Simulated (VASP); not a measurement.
# Tb: a series over U, part 2 of 3

Wanted: how far the results for Tb hang on the Hubbard correction. The start is a cell from a database of measured crystal structures.

VASP 6.6.1, plane waves and PAW; the level of theory is named at each step.

So far, largest spin moment in the PAW sphere (μB): step 2 (series over U, start order fm, U 0) 6.06.

## Step 4: Series over U, start order fm, U 1

This step: r2SCAN, DFT+U (Tb f 1 eV), spin-polarised from a ferromagnetic start; plane waves and PAW (Tb) (VASP 6.6.1).

Contents of INCAR:

```
SYSTEM = Tb
PREC = Accurate
ENCUT = 410
EDIFF = 1E-06
NELM = 150
ISMEAR = 0
SIGMA = 0.05
LREAL = .FALSE.
ALGO = Normal
METAGGA = R2SCAN
LASPH = .TRUE.
NBANDS = 30
ISPIN = 2
MAGMOM = 6 6
LDAU = .TRUE.
LDAUTYPE = 2
LDAUL = 3
LDAUU = 1
LDAUJ = 0
LDAUPRINT = 1
LMAXMIX = 6
AMIX = 0.2
BMIX = 1E-04
AMIX_MAG = 0.8
BMIX_MAG = 1E-04
LORBIT = 11
LWAVE = .FALSE.
LCHARG = .FALSE.
NEDOS = 1200
```

Contents of POSCAR:

```
Tb
1.0
    3.6010000000      0.0000000000      0.0000000000
   -1.8005000000      3.1185574790      0.0000000000
    0.0000000000      0.0000000000      5.6936000000
Tb
2
Direct
    0.6666666667      0.3333333333      0.7500000000
    0.3333333333      0.6666666667      0.2500000000
```

Contents of KPOINTS:

```
Automatic mesh
0
Gamma
6 6 3
0 0 0
```

Potentials, in the order of the species: Tb (PBE family, release 64).

Command:

```
> mpirun -np 1 vasp_std
```

What it wrote:

```text
[... set-up lines as in an earlier step ...]
 entering main loop
       N       E                     dE             d eps       ncg     rms          rms(c)
DAV:   1     0.197123521831E+03    0.19712E+03   -0.11939E+04  2286   0.482E+03
DAV:   2    -0.331039387531E+02   -0.23023E+03   -0.20621E+03  2224   0.426E+02
DAV:   3    -0.783633401590E+02   -0.45259E+02   -0.43512E+02  2636   0.160E+02
DAV:   4    -0.864770379246E+02   -0.81137E+01   -0.80083E+01  3304   0.599E+01
[...]
DAV:  66    -0.773988164782E+02   -0.51984E-06   -0.10840E-05  2218   0.409E-02    0.140E-01
DAV:  67    -0.773988138659E+02    0.26123E-05   -0.21362E-06  1808   0.118E-02    0.168E-01
DAV:  68    -0.773988144611E+02   -0.59527E-06   -0.11246E-06  1486   0.878E-03
   1 F= -.77398814E+02 E0= -.77397837E+02  d E =-.195401E-02  mag=    13.7160
```

It took 8.2 min on 1 MPI rank of Intel Xeon Platinum 8259CL at 2.50GHz (Skylake/Cascade Lake), shared host; peak memory 0.21 GiB.

OUTCAR, selected parts (step 4):

```text
  Total       -0.0772746     -0.0772746      1.0489857      0.0000000      0.0000000     -0.0000000
  in kB       -1.9363487     -1.9363487     26.2855050      0.0000000      0.0000000     -0.0000000
  external PRESSURE =       7.4709359 kB  Pullay stress =       0.0000000 kB

  FREE ENERGIE OF THE ION-ELECTRON SYSTEM (eV)
  ---------------------------------------------------
  free  energy   TOTEN  =       -77.3988144611 eV

  energy  without entropy=      -77.3968604466  energy(sigma->0) =      -77.39783745

 magnetization (x)
# of ion       s       p       d       f       tot
--------------------------------------------------
    1        0.004  -0.039   0.257   5.916   6.138
    2        0.004  -0.039   0.257   5.916   6.138
--------------------------------------------------
tot          0.009  -0.079   0.514  11.832  12.276

[... 3 parts as in an earlier step ...]

[... 1 further part left out ...]
[key lines of the parts left out:]
E-fermi :   2.9711
```

DFT+U on an f shell has many metastable occupations, and no search among them was made.

Energy at zero smearing: -77.39784 eV.

## Step 5: Series over U, start order AFM, U 1

This step: r2SCAN, DFT+U (Tb f 1 eV), spin-polarised from an antiferromagnetic start; plane waves and PAW (Tb) (VASP 6.6.1).

INCAR: that of step 4 with these lines changed.

```diff
@@ -13,3 +13,3 @@
 ISPIN = 2
-MAGMOM = 6 6
+MAGMOM = 6 -6
 LDAU = .TRUE.
```

POSCAR is that of step 4.

KPOINTS is that of step 4.

Command:

```
> mpirun -np 1 vasp_std
```

What it wrote:

```text
[... set-up lines as in an earlier step ...]
 entering main loop
       N       E                     dE             d eps       ncg     rms          rms(c)
DAV:   1     0.189491592375E+03    0.18949E+03   -0.11853E+04  2336   0.471E+03
DAV:   2    -0.340403078423E+02   -0.22353E+03   -0.20647E+03  2088   0.440E+02
DAV:   3    -0.781017020798E+02   -0.44061E+02   -0.42605E+02  2548   0.162E+02
DAV:   4    -0.870251298710E+02   -0.89234E+01   -0.88674E+01  3334   0.598E+01
[...]
DAV:  41    -0.773771495560E+02    0.46831E-05   -0.85691E-06  2268   0.358E-02    0.297E-02
DAV:  42    -0.773771586595E+02   -0.91035E-05   -0.57201E-06  1940   0.433E-02    0.215E-02
DAV:  43    -0.773771588554E+02   -0.19591E-06   -0.14352E-06   986   0.262E-02
   1 F= -.77377159E+02 E0= -.77375562E+02  d E =-.319275E-02  mag=     0.0000
```

Run time: 5.3 min. Hardware: 1 MPI rank; peak memory 0.21 GiB.

From OUTCAR (step 5):

```text
  Total       -0.2568390     -0.2568390      0.1356334      0.0000000      0.0000000      0.0000000
  in kB       -6.4358767     -6.4358767      3.3987046      0.0000000      0.0000000      0.0000000
  external PRESSURE =      -3.1576829 kB  Pullay stress =       0.0000000 kB

 POSITION                                       TOTAL-FORCE (eV/Angst)
 -----------------------------------------------------------------------------------
      1.80050      1.03952      4.27020         0.000000      0.000000      0.000000
     -0.00000      2.07904      1.42340        -0.000000     -0.000000      0.000000
 -----------------------------------------------------------------------------------
    total drift:                               -0.000000      0.000000     -0.000000

  FREE ENERGIE OF THE ION-ELECTRON SYSTEM (eV)
  ---------------------------------------------------
  free  energy   TOTEN  =       -77.3771588554 eV

  energy  without entropy=      -77.3739661071  energy(sigma->0) =      -77.37556248

 magnetization (x)
# of ion       s       p       d       f       tot
--------------------------------------------------
    1        0.005  -0.061   0.219   5.914   6.078
    2       -0.005   0.061  -0.219  -5.914  -6.078
--------------------------------------------------
tot          0.000   0.000   0.000   0.000   0.000

[... 2 parts as in an earlier step ...]

[... 1 further part left out ...]
[key lines of the parts left out:]
E-fermi :   2.9957
```

Spin moment in the PAW sphere by atom:

```
atom  spin moment in the PAW sphere (μB)
 Tb1                                6.08
 Tb2                               -6.08
```

The density of states holds every band computed, so its fall toward the upper end of the range is no gap.

Energy at zero smearing: -77.37556 eV.

## Step 6: Series over U, start order fm, U 2

This step: r2SCAN, DFT+U (Tb f 2 eV), spin-polarised from a ferromagnetic start; plane waves and PAW (Tb) (VASP 6.6.1).

INCAR: that of step 5 with these lines changed.

```diff
@@ -13,3 +13,3 @@
 ISPIN = 2
-MAGMOM = 6 -6
+MAGMOM = 6 6
 LDAU = .TRUE.
@@ -17,3 +17,3 @@
 LDAUL = 3
-LDAUU = 1
+LDAUU = 2
 LDAUJ = 0
```

POSCAR is that of step 5.

KPOINTS is that of step 5.

Command:

```
> mpirun -np 1 vasp_std
```

What it wrote:

```text
[... set-up lines as in an earlier step ...]
 entering main loop
       N       E                     dE             d eps       ncg     rms          rms(c)
DAV:   1     0.199622935193E+03    0.19962E+03   -0.11946E+04  2286   0.484E+03
DAV:   2    -0.316082093728E+02   -0.23123E+03   -0.20733E+03  2254   0.432E+02
DAV:   3    -0.770432571332E+02   -0.45435E+02   -0.43713E+02  2630   0.160E+02
DAV:   4    -0.849195966067E+02   -0.78763E+01   -0.77980E+01  3298   0.587E+01
[...]
DAV:  60    -0.772844511789E+02   -0.99267E-05   -0.39159E-06  2050   0.146E-02    0.164E-01
DAV:  61    -0.772844560777E+02   -0.48989E-05   -0.27222E-06  1750   0.136E-02    0.124E-01
DAV:  62    -0.772844558054E+02    0.27233E-06   -0.56908E-07  1198   0.818E-03
   1 F= -.77284456E+02 E0= -.77283328E+02  d E =-.225548E-02  mag=    13.7270
```

It took 8.4 min on 1 MPI rank; peak memory 0.21 GiB.

Parts of OUTCAR (step 6):

```text
  Total       -0.0458268     -0.0458268      1.0081555     -0.0000000      0.0000000      0.0000000
  in kB       -1.1483281     -1.1483281     25.2623809     -0.0000000      0.0000000      0.0000000
  external PRESSURE =       7.6552416 kB  Pullay stress =       0.0000000 kB

 POSITION                                       TOTAL-FORCE (eV/Angst)
 -----------------------------------------------------------------------------------
      1.80050      1.03952      4.27020        -0.000000      0.000000      0.000000
     -0.00000      2.07904      1.42340         0.000000      0.000000      0.000000
 -----------------------------------------------------------------------------------
    total drift:                               -0.000000      0.000000     -0.000000

  FREE ENERGIE OF THE ION-ELECTRON SYSTEM (eV)
  ---------------------------------------------------
  free  energy   TOTEN  =       -77.2844558054 eV

  energy  without entropy=      -77.2822003236  energy(sigma->0) =      -77.28332806

 magnetization (x)
# of ion       s       p       d       f       tot
--------------------------------------------------
    1        0.004  -0.040   0.254   5.936   6.154
    2        0.004  -0.040   0.254   5.936   6.154
--------------------------------------------------
tot          0.007  -0.080   0.508  11.872  12.307

[... 2 parts as in an earlier step ...]

[... 1 further part left out ...]
[key lines of the parts left out:]
E-fermi :   2.9829
```

Energy at zero smearing: -77.28333 eV.

The run ends at a pressure of 0.77 GPa.

## Step 7: Series over U, start order AFM, U 2

This step: r2SCAN, DFT+U (Tb f 2 eV), spin-polarised from an antiferromagnetic start; plane waves and PAW (Tb) (VASP 6.6.1).

INCAR: that of step 6 with these lines changed.

```diff
@@ -13,3 +13,3 @@
 ISPIN = 2
-MAGMOM = 6 6
+MAGMOM = 6 -6
 LDAU = .TRUE.
```

POSCAR is that of step 6.

KPOINTS is that of step 6.

Command:

```
> mpirun -np 1 vasp_std
```

What it wrote:

```text
[... set-up lines as in an earlier step ...]
 entering main loop
       N       E                     dE             d eps       ncg     rms          rms(c)
DAV:   1     0.192909655615E+03    0.19291E+03   -0.11852E+04  2328   0.472E+03
DAV:   2    -0.317364487350E+02   -0.22465E+03   -0.20753E+03  2116   0.445E+02
DAV:   3    -0.765431850138E+02   -0.44807E+02   -0.43418E+02  2522   0.164E+02
DAV:   4    -0.854677116436E+02   -0.89245E+01   -0.88630E+01  3330   0.597E+01
[...]
DAV:  55    -0.772480533047E+02   -0.11069E-04   -0.27023E-05  3072   0.711E-02    0.474E-01
DAV:  56    -0.772480446453E+02    0.86594E-05   -0.48793E-05  2664   0.114E-01    0.370E-01
DAV:  57    -0.772480452495E+02   -0.60411E-06   -0.49188E-06  2240   0.267E-02
   1 F= -.77248045E+02 E0= -.77246776E+02  d E =-.253906E-02  mag=    -0.0000
```

Wall time 7.5 min (1 MPI rank); peak memory 0.21 GiB.

Parts of OUTCAR (step 7):

```text
  Total       -0.1286815     -0.1286815      0.2400703      0.0000000      0.0000000      0.0000000
  in kB       -3.2245027     -3.2245027      6.0156869      0.0000000      0.0000000      0.0000000
  external PRESSURE =      -0.1444395 kB  Pullay stress =       0.0000000 kB

  FREE ENERGIE OF THE ION-ELECTRON SYSTEM (eV)
  ---------------------------------------------------
  free  energy   TOTEN  =       -77.2480452495 eV

  energy  without entropy=      -77.2455061862  energy(sigma->0) =      -77.24677572

 magnetization (x)
# of ion       s       p       d       f       tot
--------------------------------------------------
    1        0.006  -0.061   0.223   5.936   6.103
    2       -0.006   0.061  -0.223  -5.936  -6.103
--------------------------------------------------
tot          0.000   0.000   0.000   0.000   0.000

[... 3 parts as in an earlier step ...]

[... 1 further part left out ...]
[key lines of the parts left out:]
E-fermi :   3.0126
```

Spin moment in the PAW sphere by atom:

```
atom  spin moment in the PAW sphere (μB)
 Tb1                                6.10
 Tb2                               -6.10
```

The density of states holds every band computed, so its fall toward the upper end of the range is no gap.

Energy at zero smearing: -77.24678 eV.

## Step 8: Series over U, start order fm, U 5

This step: r2SCAN, DFT+U (Tb f 5 eV), spin-polarised from a ferromagnetic start; plane waves and PAW (Tb) (VASP 6.6.1).

INCAR: that of step 7 with these lines changed.

```diff
@@ -13,3 +13,3 @@
 ISPIN = 2
-MAGMOM = 6 -6
+MAGMOM = 6 6
 LDAU = .TRUE.
@@ -17,3 +17,3 @@
 LDAUL = 3
-LDAUU = 2
+LDAUU = 5
 LDAUJ = 0
```

POSCAR is that of step 7.

KPOINTS is that of step 7.

Command:

```
> mpirun -np 1 vasp_std
```

What it wrote:

```text
[... set-up lines as in an earlier step ...]
 entering main loop
       N       E                     dE             d eps       ncg     rms          rms(c)
DAV:   1     0.205627464830E+03    0.20563E+03   -0.11993E+04  2288   0.489E+03
DAV:   2    -0.263619928383E+02   -0.23199E+03   -0.20675E+03  2254   0.439E+02
DAV:   3    -0.724844352637E+02   -0.46122E+02   -0.44806E+02  2614   0.161E+02
DAV:   4    -0.805129384180E+02   -0.80285E+01   -0.79383E+01  3306   0.562E+01
[...]
DAV:   8    -0.696779505858E+02    0.22266E+01   -0.19293E+01  2758   0.620E+01    0.154E+02
DAV:   9    -0.708659011068E+02   -0.11880E+01   -0.59822E+00  2622   0.233E+01    0.134E+02
DAV:  10    -0.419958874804E+02    0.28870E+02   -0.16954E+02  2694   0.288E+02    0.183E+02
[... 130 further cycles ...]
DAV: 141    -0.740185973208E+02   -0.24306E-01   -0.14190E-02  2738   0.650E-01    0.817E+00
DAV: 142    -0.740785357312E+02   -0.59938E-01   -0.79454E-02  2384   0.150E+00    0.720E+00
DAV: 143    -0.740768497256E+02    0.16860E-02   -0.27523E-03  3036   0.356E-01    0.701E+00
DAV: 144    -0.740935364753E+02   -0.16687E-01   -0.36720E-03  2534   0.410E-01    0.673E+00
[...]
DAV: 148    -0.741446345482E+02    0.13486E-01   -0.25975E-02  2406   0.111E+00    0.720E+00
DAV: 149    -0.741579600622E+02   -0.13326E-01   -0.17087E-02  2502   0.603E-01    0.900E+00
DAV: 150    -0.741601048286E+02   -0.21448E-02   -0.59269E-03  2554   0.457E-01
 [... a notice as in an earlier step ...]

   1 F= -.74160105E+02 E0= -.74150194E+02  d E =-.198222E-01  mag=    13.5133
```

Wall time 19 min (1 MPI rank); peak memory 0.21 GiB.

From OUTCAR (step 8):

```text
atom =   1  type =  1  l = 3

 onsite density matrix

spin component  1

  0.9960  0.0000 -0.0000  0.0000  0.0000 -0.0000  0.0000
  0.0000  0.9927  0.0000 -0.0000 -0.0000  0.0000 -0.0000
 -0.0000  0.0000  0.9904 -0.0000  0.0000 -0.0000 -0.0000
  0.0000 -0.0000 -0.0000  0.9924  0.0000 -0.0000 -0.0000
  0.0000 -0.0000  0.0000  0.0000  0.9904  0.0000 -0.0000
 -0.0000  0.0000 -0.0000 -0.0000  0.0000  0.9927  0.0000
  0.0000 -0.0000 -0.0000 -0.0000 -0.0000  0.0000  0.9875

spin component  2

  0.0043 -0.0000 -0.0000 -0.0000 -0.0000  0.0000  0.0000
 -0.0000  0.4970 -0.0000  0.0000 -0.0000  0.0000  0.0000
 -0.0000 -0.0000 -0.0007  0.0000 -0.0000  0.0000  0.0000
 -0.0000  0.0000  0.0000  0.0011  0.0000 -0.0000 -0.0000
 -0.0000 -0.0000 -0.0000  0.0000 -0.0007  0.0000  0.0000
  0.0000  0.0000  0.0000 -0.0000  0.0000  0.4970 -0.0000
  0.0000  0.0000  0.0000 -0.0000  0.0000 -0.0000 -0.0037

 occupancies and eigenvectors

  o = -0.0037  v =  0.0000  0.0000  0.0000  0.0000  0.0000  0.0000  0.0000 -0.0000 -0.0000 -0.0000  0.0000 -0.0000  0.0000  1.0000      0.0000  0.0000  0.0000  0.0000  0.0000  0.0000  0.0000  0.0000  0.0000  0.0000  0.0000  0.0000  0.0000  0.0000
  o = -0.0007  v =  0.0000  0.0000  0.0000  0.0000  0.0000  0.0000  0.0000 -0.0000 -0.0000 -0.0952  0.0000 -0.9955  0.0000 -0.0000      0.0000  0.0000  0.0000  0.0000  0.0000  0.0000  0.0000  0.0000  0.0000  0.0000  0.0000  0.0000  0.0000  0.0000
  o = -0.0007  v =  0.0000  0.0000  0.0000  0.0000  0.0000  0.0000  0.0000  0.0000  0.0000  0.9955 -0.0000 -0.0952 -0.0000 -0.0000      0.0000  0.0000  0.0000  0.0000  0.0000  0.0000  0.0000  0.0000  0.0000  0.0000  0.0000  0.0000  0.0000  0.0000
  o =  0.0011  v =  0.0000  0.0000  0.0000  0.0000  0.0000  0.0000  0.0000 -0.0000  0.0000 -0.0000 -1.0000 -0.0000 -0.0000 -0.0000      0.0000  0.0000  0.0000  0.0000  0.0000  0.0000  0.0000  0.0000  0.0000  0.0000  0.0000  0.0000  0.0000  0.0000
  o =  0.0043  v =  0.0000  0.0000  0.0000  0.0000  0.0000  0.0000  0.0000 -1.0000 -0.0000  0.0000  0.0000  0.0000  0.0000 -0.0000      0.0000  0.0000  0.0000  0.0000  0.0000  0.0000  0.0000  0.0000  0.0000  0.0000  0.0000  0.0000  0.0000  0.0000
  o =  0.4970  v =  0.0000  0.0000  0.0000  0.0000  0.0000  0.0000  0.0000 -0.0000  1.0000 -0.0000  0.0000 -0.0000 -0.0014  0.0000      0.0000  0.0000  0.0000  0.0000  0.0000  0.0000  0.0000  0.0000  0.0000  0.0000  0.0000  0.0000  0.0000  0.0000
  o =  0.4970  v =  0.0000  0.0000  0.0000  0.0000  0.0000  0.0000  0.0000  0.0000  0.0014  0.0000 -0.0000  0.0000  1.0000 -0.0000      0.0000  0.0000  0.0000  0.0000  0.0000  0.0000  0.0000  0.0000  0.0000  0.0000  0.0000  0.0000  0.0000  0.0000
[...]
o =  0.9924  v = -0.0000  0.0000  0.0000 -1.0000  0.0000 -0.0000  0.0000  0.0000  0.0000  0.0000  0.0000  0.0000  0.0000  0.0000      0.0000  0.0000  0.0000  0.0000  0.0000  0.0000  0.0000  0.0000  0.0000  0.0000  0.0000  0.0000  0.0000  0.0000
  o =  0.9927  v =  0.0000 -0.0049 -0.0000 -0.0000  0.0000  1.0000 -0.0000  0.0000  0.0000  0.0000  0.0000  0.0000  0.0000  0.0000      0.0000  0.0000  0.0000  0.0000  0.0000  0.0000  0.0000  0.0000  0.0000  0.0000  0.0000  0.0000  0.0000  0.0000
  o =  0.9927  v = -0.0000  1.0000 -0.0000 -0.0000  0.0000  0.0049  0.0000  0.0000  0.0000  0.0000  0.0000  0.0000  0.0000  0.0000      0.0000  0.0000  0.0000  0.0000  0.0000  0.0000  0.0000  0.0000  0.0000  0.0000  0.0000  0.0000  0.0000  0.0000
  o =  0.9960  v =  1.0000  0.0000 -0.0000 -0.0000  0.0000 -0.0000  0.0000  0.0000  0.0000  0.0000  0.0000  0.0000  0.0000  0.0000      0.0000  0.0000  0.0000  0.0000  0.0000  0.0000  0.0000  0.0000  0.0000  0.0000  0.0000  0.0000  0.0000  0.0000

 spin component 1
 k-point     1 :       0.0000    0.0000    0.0000
  band No.  band energies     occupation
    ...
     20      -4.8212      1.00000
     21      -4.8035      1.00000
     22      -4.8032      1.00000
     23      -2.6400      1.00000
     24       0.1173      1.00000
     25       3.8430      0.00000
     26       4.4566      0.00000
     27       4.4574      0.00000
     28       4.6504      0.00000
     29       5.1261      0.00000
    ...

 k-point     2 :       0.1667   -0.0000    0.0000
  band No.  band energies     occupation
    ...
     20      -4.8133      1.00000
     21      -4.8015      1.00000
     22      -4.7959      1.00000
     23      -1.9879      1.00000
     24       0.6836      1.00000
     25       3.1774      0.00005
     26       3.4737      0.00000
     27       4.5490      0.00000
     28       5.1119      0.00000
     29       5.1883      0.00000
    ...

  Total       -5.7920291     -5.7920291     -5.6126963      0.0000000      0.0000000      0.0000000
  in kB     -145.1367832   -145.1367832   -140.6430565      0.0000000      0.0000000      0.0000000
  external PRESSURE =    -143.6388743 kB  Pullay stress =       0.0000000 kB

 POSITION                                       TOTAL-FORCE (eV/Angst)
 -----------------------------------------------------------------------------------
      1.80050      1.03952      4.27020         0.000000     -0.000000      0.000000
     -0.00000      2.07904      1.42340        -0.000000      0.000000     -0.000000
 -----------------------------------------------------------------------------------
    total drift:                               -0.000000      0.000000     -0.000000

  FREE ENERGIE OF THE ION-ELECTRON SYSTEM (eV)
  ---------------------------------------------------
  free  energy   TOTEN  =       -74.1601048286 eV

  energy  without entropy=      -74.1402826115  energy(sigma->0) =      -74.15019372

 magnetization (x)
# of ion       s       p       d       f       tot
--------------------------------------------------
    1        0.000  -0.047   0.230   5.975   6.158
    2        0.000  -0.047   0.230   5.975   6.158
--------------------------------------------------
tot          0.001  -0.093   0.460  11.949  12.316

[... 9 parts as in an earlier step ...]

[... 15 further parts left out ...]
[key lines of the parts left out:]
E-fermi :   3.0390
```

The electronic loop did not meet EDIFF within NELM cycles, so this run is left out of the comparison.

(Continued in part 3 of 3.)

[Lines on the potential files, build, host, timing and source positions are cut from VASP's logs without a mark.]

[Logs are printed without paths, hosts, clocks, repeated set-up lines and the standing remarks that a program may print on its own settings, such as how far it seeks lower states.]

[Hosts, paths, dates, database ids (printed as entryN), source tags and the programs' standing remarks are cut or masked in the printed files.]

[In band tables of VASP the shares of atoms and orbitals are scaled to a sum of 1 inside the atoms' spheres.]

[Runs that stopped without an error message from VASP are left out.]
